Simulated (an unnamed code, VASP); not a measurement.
# AlRu in two plane-wave programs, part 2 of 2

Wanted: the spread between two codes on one cell, functional and k mesh. The cell is taken from a series of runs on this material, whose earlier steps may have relaxed, scaled, displaced or heated it; both programs get it as it stands.

VASP 6.6.1 and the unnamed code.

So far: Set-up; the unnamed code: zone-centre phonons, PBEsol.

## Step 3: VASP: zone-centre phonons, PBEsol

Level of this step: PBEsol; plane waves and PAW (Al, Ru_pv) (VASP).

The same cell, functional, mesh and smearing now go to VASP, with its own data sets.

Lines of VASP's logs that name or quote its potential files are left out.

File INCAR:

```
SYSTEM = AlRu
PREC = Accurate
ENCUT = 500
EDIFF = 1E-08
NELM = 120
ISMEAR = 1
SIGMA = 0.2
LREAL = .FALSE.
ALGO = Normal
GGA = PS
NBANDS = 14
LASPH = .TRUE.
LORBIT = 11
LWAVE = .FALSE.
LCHARG = .FALSE.
ISIF = 2
IBRION = 8
GGA_COMPAT = .FALSE.
KPAR = 2
```

File POSCAR:

```
AlRu
1.0
    2.9368954976     -0.0501692428      0.0000000000
   -0.0501692428      2.9368954976      0.0000000000
    0.0000000000      0.0000000000      3.0175571524
Al Ru
1 1
Direct
    0.0000000000      0.0000000000      0.0000000000
    0.5000000000      0.5000000000      0.5000000000
```

File KPOINTS:

```
Automatic mesh
0
Gamma
16 16 16
0 0 0
```

Potentials, in the order of the species: Al and Ru_pv (PBE family, release 64).

On the command line:

```sh
$ mpirun -np 2 vasp_std
```

Numbers of over 12 decimals in the logs are rounded to 6 here.

The log of the run:

```text
[banner, memory and clock lines left out]
running    2 mpi-ranks, on    1 nodes
 distrk:  each k-point on    1 cores,    2 groups
 distr:  one band on    1 cores,    1 groups

 POSCAR found type information on POSCAR AlRu
 POSCAR found :  2 types and       2 ions
|                                                                             |
|               ----> ADVICE to this user running VASP <----                  |
|                                                                             |
|     You enforced a specific xc type in the INCAR file but a different       |
|     [... a line on the potential file left out ...]
|     I HOPE YOU KNOW WHAT YOU ARE DOING!                                     |
|                                                                             |

 LDA part: xc-table for (Slater+PW92), standard interpolation
 POSCAR, INCAR and KPOINTS ok, starting setup
 FFT: planning ... GRIDC
 FFT: planning ... GRID_SOFT
 FFT: planning ... GRID
 WAVECAR not read
 entering main loop
       N       E                     dE             d eps       ncg     rms          rms(c)
DAV:   1     0.111565499442E+03    0.11157E+03   -0.92208E+03 18958   0.110E+03
DAV:   2    -0.144189353346E+02   -0.12598E+03   -0.12037E+03 20412   0.316E+02
DAV:   3    -0.162759373963E+02   -0.18570E+01   -0.18440E+01 22616   0.405E+01
DAV:   4    -0.162915275706E+02   -0.15590E-01   -0.15587E-01 23156   0.373E+00
DAV:   5    -0.162918148746E+02   -0.28730E-03   -0.28729E-03 23658   0.442E-01    0.140E+01
DAV:   6    -0.155885812601E+02    0.70323E+00   -0.30172E+00 19140   0.200E+01    0.247E+00
DAV:   7    -0.155128439373E+02    0.75737E-01   -0.23207E-01 19788   0.569E+00    0.224E+00
DAV:   8    -0.154941194694E+02    0.18724E-01   -0.20757E-02 23658   0.116E+00    0.218E-01
DAV:   9    -0.154939100981E+02    0.20937E-03   -0.67033E-04 22732   0.168E-01    0.144E-01
DAV:  10    -0.154939002179E+02    0.98803E-05   -0.36064E-05 23306   0.693E-02    0.156E-02
DAV:  11    -0.154938982359E+02    0.19820E-05   -0.50722E-06 23484   0.269E-02    0.806E-03
DAV:  12    -0.154938979936E+02    0.24227E-06   -0.14868E-07 23322   0.417E-03    0.149E-03
DAV:  13    -0.154938978787E+02    0.11494E-06   -0.55180E-09 17904   0.810E-04    0.401E-04
DAV:  14    -0.154938978623E+02    0.16401E-07   -0.60690E-10 16890   0.245E-04    0.428E-05
DAV:  15    -0.154938978613E+02    0.98521E-09   -0.10250E-10 15636   0.961E-05
   1 F= -.15493898E+02 E0= -.15493499E+02  d E =-.119713E-02
 Linear response reoptimize wavefunctions to high precision
DAV:   1    -0.154938978619E+02   -0.59094E-09   -0.28069E-11 17070   0.441E-05
DAV:   2    -0.154938978619E+02    0.90949E-11   -0.91287E-12 14580   0.206E-05
 Linear response DOF=           4
 Linear response progress:
  Degree of freedom:   1/  4
       N       E                     dE             d eps       ncg     rms          rms(c)
RMM:   1    -0.644370914920E-02   -0.64437E-02    0.37996E-03 61392   0.110E+00
RMM:   2    -0.600734961096E-02    0.43636E-03   -0.41097E-04 49479   0.148E-01    0.602E-02
RMM:   3    -0.596384713884E-02    0.43502E-04   -0.15275E-04 48402   0.769E-02    0.291E-02
RMM:   4    -0.603416732911E-02   -0.70320E-04   -0.79614E-05 51945   0.524E-02    0.707E-03
RMM:   5    -0.604016290777E-02   -0.59956E-05   -0.23920E-06 50294   0.146E-02    0.178E-03
RMM:   6    -0.604306648988E-02   -0.29036E-05   -0.18011E-07 57046   0.379E-03    0.808E-04
RMM:   7    -0.604201252492E-02    0.10540E-05   -0.18938E-08 53461   0.109E-03    0.116E-04
RMM:   8    -0.604229270501E-02   -0.28018E-06   -0.26664E-09 56537   0.306E-04    0.716E-05
RMM:   9    -0.604237839545E-02   -0.85690E-07   -0.86126E-10 58757   0.962E-05    0.329E-05
RMM:  10    -0.604238472872E-02   -0.63333E-08    0.19351E-10 59938   0.301E-05    0.306E-06
 first order change of Fermi-energy  -0.18027E-03
 force on displaced ion       1 direction 1 :  -8.476  -1.215   0.000
 Linear response progress:
  Degree of freedom:   2/  4
       N       E                     dE             d eps       ncg     rms          rms(c)
RMM:   1    -0.697294851181E-02   -0.69729E-02    0.65343E-03 34186   0.119E+00
RMM:   2    -0.652365270885E-02    0.44930E-03   -0.47568E-04 27906   0.158E-01    0.650E-02
RMM:   3    -0.645718419676E-02    0.66469E-04   -0.20869E-04 27147   0.870E-02    0.303E-02
RMM:   4    -0.653115361952E-02   -0.73969E-04   -0.97882E-05 29021   0.565E-02    0.760E-03
RMM:   5    -0.653663883586E-02   -0.54852E-05   -0.30819E-06 28028   0.162E-02    0.204E-03
RMM:   6    -0.654066185616E-02   -0.40230E-05   -0.28478E-07 31582   0.444E-03    0.880E-04
RMM:   7    -0.653920765419E-02    0.14542E-05   -0.30530E-08 29564   0.125E-03    0.127E-04
RMM:   8    -0.653949104326E-02   -0.28339E-06   -0.43722E-09 31270   0.343E-04    0.875E-05
RMM:   9    -0.653958480740E-02   -0.93764E-07   -0.10917E-09 33268   0.102E-04    0.309E-05
RMM:  10    -0.653959088102E-02   -0.60736E-08   -0.80771E-10 31778   0.343E-05    0.316E-06
 first order change of Fermi-energy  -0.17567E-03
 force on displaced ion       1 direction 3 :  -0.000   0.000  -8.865
 Linear response progress:
  Degree of freedom:   3/  4
       N       E                     dE             d eps       ncg     rms          rms(c)
RMM:   1    -0.539852794188E+00   -0.53985E+00    0.36965E+00 33884   0.643E+01
RMM:   2    -0.648516759269E+00   -0.10866E+00   -0.11744E-01 48445   0.306E+00    0.160E-01
RMM:   3    -0.648518184193E+00   -0.14249E-05   -0.21195E-03 57629   0.363E-01    0.903E-02
RMM:   4    -0.647845405507E+00    0.67278E-03   -0.23715E-04 58509   0.147E-01    0.225E-02
RMM:   5    -0.647763522095E+00    0.81883E-04   -0.19369E-05 61970   0.375E-02    0.967E-03
RMM:   6    -0.647706225955E+00    0.57296E-04   -0.22191E-06 64267   0.119E-02    0.127E-03
RMM:   7    -0.647704076695E+00    0.21493E-05   -0.40932E-07 63219   0.296E-03    0.420E-04
RMM:   8    -0.647704600659E+00   -0.52396E-06   -0.17673E-07 64423   0.128E-03    0.132E-04
RMM:   9    -0.647705372594E+00   -0.77193E-06   -0.76760E-08 70295   0.508E-04    0.760E-05
RMM:  10    -0.647706707623E+00   -0.13350E-05   -0.35856E-08 66256   0.287E-04    0.174E-05
RMM:  11    -0.647706537658E+00    0.16996E-06   -0.34239E-08 67208   0.184E-04    0.578E-06
RMM:  12    -0.647706507894E+00    0.29764E-07   -0.20064E-08 67283   0.125E-04    0.135E-06
RMM:  13    -0.647706487331E+00    0.20563E-07   -0.19354E-08 71381   0.942E-05    0.816E-07
RMM:  14    -0.647706503505E+00   -0.16175E-07   -0.15739E-08 65214   0.802E-05    0.330E-07
RMM:  15    -0.647706510582E+00   -0.70769E-08   -0.14473E-08 62437   0.717E-05    0.142E-07
 first order change of Fermi-energy   0.89706E-03
 force on displaced ion       2 direction 1 :  -8.475  -1.215   0.000
 Linear response progress:
  Degree of freedom:   4/  4
       N       E                     dE             d eps       ncg     rms          rms(c)
RMM:   1    -0.546237144532E+00   -0.54624E+00    0.37616E+00 19286   0.642E+01
RMM:   2    -0.654289113897E+00   -0.10805E+00   -0.11715E-01 27362   0.302E+00    0.167E-01
RMM:   3    -0.654373720883E+00   -0.84607E-04   -0.20947E-03 32202   0.354E-01    0.939E-02
RMM:   4    -0.653793472935E+00    0.58025E-03   -0.23627E-04 32142   0.147E-01    0.223E-02
RMM:   5    -0.653702550290E+00    0.90923E-04   -0.20214E-05 34445   0.375E-02    0.106E-02
RMM:   6    -0.653629046785E+00    0.73504E-04   -0.23341E-06 35117   0.117E-02    0.109E-03
RMM:   7    -0.653627505884E+00    0.15409E-05   -0.40566E-07 35680   0.262E-03    0.362E-04
RMM:   8    -0.653628641438E+00   -0.11356E-05   -0.19605E-07 35838   0.102E-03    0.159E-04
RMM:   9    -0.653629712611E+00   -0.10712E-05   -0.21984E-07 37248   0.500E-04    0.675E-05
RMM:  10    -0.653630964775E+00   -0.12522E-05   -0.11702E-07 37805   0.285E-04    0.143E-05
RMM:  11    -0.653630930250E+00    0.34525E-07   -0.76811E-08 38619   0.165E-04    0.407E-06
RMM:  12    -0.653630877767E+00    0.52483E-07   -0.50926E-08 37728   0.117E-04    0.150E-06
RMM:  13    -0.653630848176E+00    0.29590E-07   -0.32114E-08 37882   0.900E-05    0.105E-06
RMM:  14    -0.653630861036E+00   -0.12860E-07   -0.30159E-08 36415   0.755E-05    0.610E-07
RMM:  15    -0.653630873183E+00   -0.12147E-07   -0.21416E-08 35921   0.677E-05    0.313E-07
RMM:  16    -0.653630868822E+00    0.43609E-08   -0.13769E-08 29429   0.620E-05    0.333E-07
 first order change of Fermi-energy   0.20997E-02
 force on displaced ion       2 direction 3 :  -0.000   0.000  -8.876
 Linear response finished
```

Parts of OUTCAR (step 3):

```text
ion  position               nearest neighbor table
   1  0.000  0.000  0.000-   2 2.54   2 2.54   2 2.54   2 2.54   2 2.60   2 2.60   2 2.60   2 2.60

  LATTYP: Found a base centered orthorhombic cell.
 ALAT       =     4.0824474204
 B/A-ratio  =     1.0347585731
 C/A-ratio  =     0.7391539539

 Subroutine GETGRP returns: Found  8 space group operations
 (whereof  8 operations were pure point group operations)

The static configuration has the point symmetry D_2h.

 Found    657 irreducible k-points:

   k-points           NKPTS =    657   k-points in BZ     NKDIM =    657   number of bands    NBANDS=     14

   dimension x,y,z NGX =    24 NGY =   24 NGZ =   24
   dimension x,y,z NGXF=    48 NGYF=   48 NGZF=   48

   ENCUT  =  500.0 eV  36.75 Ry    6.06 a.u.   5.36  5.36  5.50*2*pi/ulx,y,z

   NELECT =      17.0000    total number of electrons

 k-points in reciprocal lattice and weights: Automatic mesh
   0.00000000  0.00000000  0.00000000       0.000
   0.06250000  0.00000000  0.00000000       0.001
   0.12500000  0.00000000  0.00000000       0.001
   0.18750000 -0.00000000  0.00000000       0.001
   0.25000000  0.00000000  0.00000000       0.001
   0.31250000 -0.00000000  0.00000000       0.001
   0.37500000 -0.00000000  0.00000000       0.001
   0.43750000  0.00000000  0.00000000       0.001
   0.50000000  0.00000000  0.00000000       0.000
[...]
-0.43750000  0.43750000  0.50000000       0.000
   0.50000000  0.50000000  0.50000000       0.000

 average (electrostatic) potential at core
       1 -67.8261       2 -67.6195

  Total        0.7924525      0.7924525      0.0187688      0.7736516      0.0000000      0.0000000
  in kB       48.7953074     48.7953074      1.1556897     47.6376436      0.0000000      0.0000000
  external PRESSURE =      32.9154348 kB  Pullay stress =       0.0000000 kB

  energy-cutoff  :      500.00
  volume of cell :       26.02
      direct lattice vectors                 reciprocal lattice vectors
     2.936895498 -0.050169243  0.000000000     0.340594990  0.005818182  0.000000000
    -0.050169243  2.936895498  0.000000000     0.005818182  0.340594990  0.000000000
     0.000000000  0.000000000  3.017557152     0.000000000  0.000000000  0.331393889

 POSITION                                       TOTAL-FORCE (eV/Angst)
 -----------------------------------------------------------------------------------
      0.00000      0.00000      0.00000         0.000000      0.000000      0.000000
      1.44336      1.44336      1.50878        -0.000000      0.000000      0.000000
 -----------------------------------------------------------------------------------
    total drift:                                0.000000     -0.000000     -0.000000

 Eigenvectors and eigenvalues of the dynamical matrix
 ----------------------------------------------------

   1 f  =   10.545893 THz    66.261798 2PiTHz  351.773117 cm-1    43.614288 meV
             X         Y         Z           dx          dy          dz
      0.000000  0.000000  0.000000     0.628217    0.628217    0.000000
      1.443363  1.443363  1.508779    -0.324567   -0.324567   -0.000000

   2 f  =   10.087678 THz    63.382751 2PiTHz  336.488721 cm-1    41.719265 meV
             X         Y         Z           dx          dy          dz
      0.000000  0.000000  0.000000    -0.000000   -0.000000    0.888304
      1.443363  1.443363  1.508779     0.000000   -0.000000   -0.459257

   3 f  =    9.128614 THz    57.356776 2PiTHz  304.497799 cm-1    37.752898 meV
             X         Y         Z           dx          dy          dz
      0.000000  0.000000  0.000000    -0.628218    0.628218   -0.000000
      1.443363  1.443363  1.508779     0.324565   -0.324565    0.000000

   4 f/i=    0.000225 THz     0.001415 2PiTHz    0.007514 cm-1     0.000932 meV
             X         Y         Z           dx          dy          dz
      0.000000  0.000000  0.000000    -0.324565    0.324565   -0.000000
      1.443363  1.443363  1.508779    -0.628218    0.628218   -0.000000

   5 f/i=    0.000229 THz     0.001440 2PiTHz    0.007646 cm-1     0.000948 meV
             X         Y         Z           dx          dy          dz
      0.000000  0.000000  0.000000     0.324567    0.324567   -0.000000
      1.443363  1.443363  1.508779     0.628217    0.628217   -0.000000

   6 f/i=    0.002617 THz     0.016442 2PiTHz    0.087287 cm-1     0.010822 meV
             X         Y         Z           dx          dy          dz
      0.000000  0.000000  0.000000    -0.000000   -0.000000   -0.459257
      1.443363  1.443363  1.508779    -0.000000   -0.000000   -0.888304

 ELASTIC MODULI CONTR FROM IONIC RELAXATION (kBar)
 Direction    XX          YY          ZZ          XY          YZ          ZX
 --------------------------------------------------------------------------------
 XX           0.0000      0.0000      0.0000      0.0000      0.0000      0.0000
 YY           0.0000      0.0000      0.0000      0.0000      0.0000      0.0000
 ZZ           0.0000      0.0000      0.0000      0.0000      0.0000      0.0000
 XY           0.0000      0.0000      0.0000      0.0000      0.0000      0.0000
 YZ           0.0000      0.0000      0.0000      0.0000      0.0000      0.0000
 ZX           0.0000      0.0000      0.0000      0.0000      0.0000      0.0000
 --------------------------------------------------------------------------------
```

## Step 4: Comparison

Known differences besides the potentials themselves: the data sets hold 19 valence electrons in the unnamed code (on its PAW soft_1 files) and 17 in VASP; the cutoff is 420 eV in the unnamed code and 500 eV in VASP; the unnamed code makes its cores anew for this functional, VASP keeps those of its PBE data sets. Total energies have different zeros and are not compared.

The two programs side by side:

```tsv
quantity	unnamed code	VASP	difference
optical mode 1 (cm⁻¹)	303.0	304.5	-0.48 %
optical mode 2 (cm⁻¹)	334.7	336.5	-0.54 %
optical mode 3 (cm⁻¹)	350.0	351.8	-0.51 %
```

Modes are paired by rising frequency, not by their patterns, so a pair may set unlike modes beside each other; they are those without the splitting of longitudinal modes.

## Step 5: Summary of results

| Property | Result |
| --- | --- |
| r.m.s. difference of the optical zone-centre modes, each program's sorted by frequency (zone-centre phonons, PBEsol) | 1.7 cm⁻¹ |
| difference in optical mode 2 (zone-centre phonons, PBEsol) | -0.5 % |

What this shows: The r.m.s. difference of the optical zone-centre modes, each program's sorted by frequency is 1.7 cm⁻¹ (zone-centre phonons, PBEsol). The data sets hold unlike numbers of valence electrons (19 in the unnamed code and 17 in VASP), so part of the differences may come from the potentials. Among the rows given in per cent, the largest difference of the zone-centre phonons, PBEsol pair is in optical mode 2, -0.5 %. Such differences can come from data sets, numerical settings and the points named under the comparisons, not from the functional's error against experiment.

[Lines on the potential files, build, host, timing and source positions are cut from VASP's logs without a mark.]

[Logs are printed without paths, hosts, clocks, repeated set-up lines and the standing remarks that a program may print on its own settings, such as how far it seeks lower states.]

[Hosts, paths, dates, database ids (printed as entryN), source tags and the programs' standing remarks are cut or masked in the printed files.]

[VASP runs that did not converge can be left out without a line of their own.]
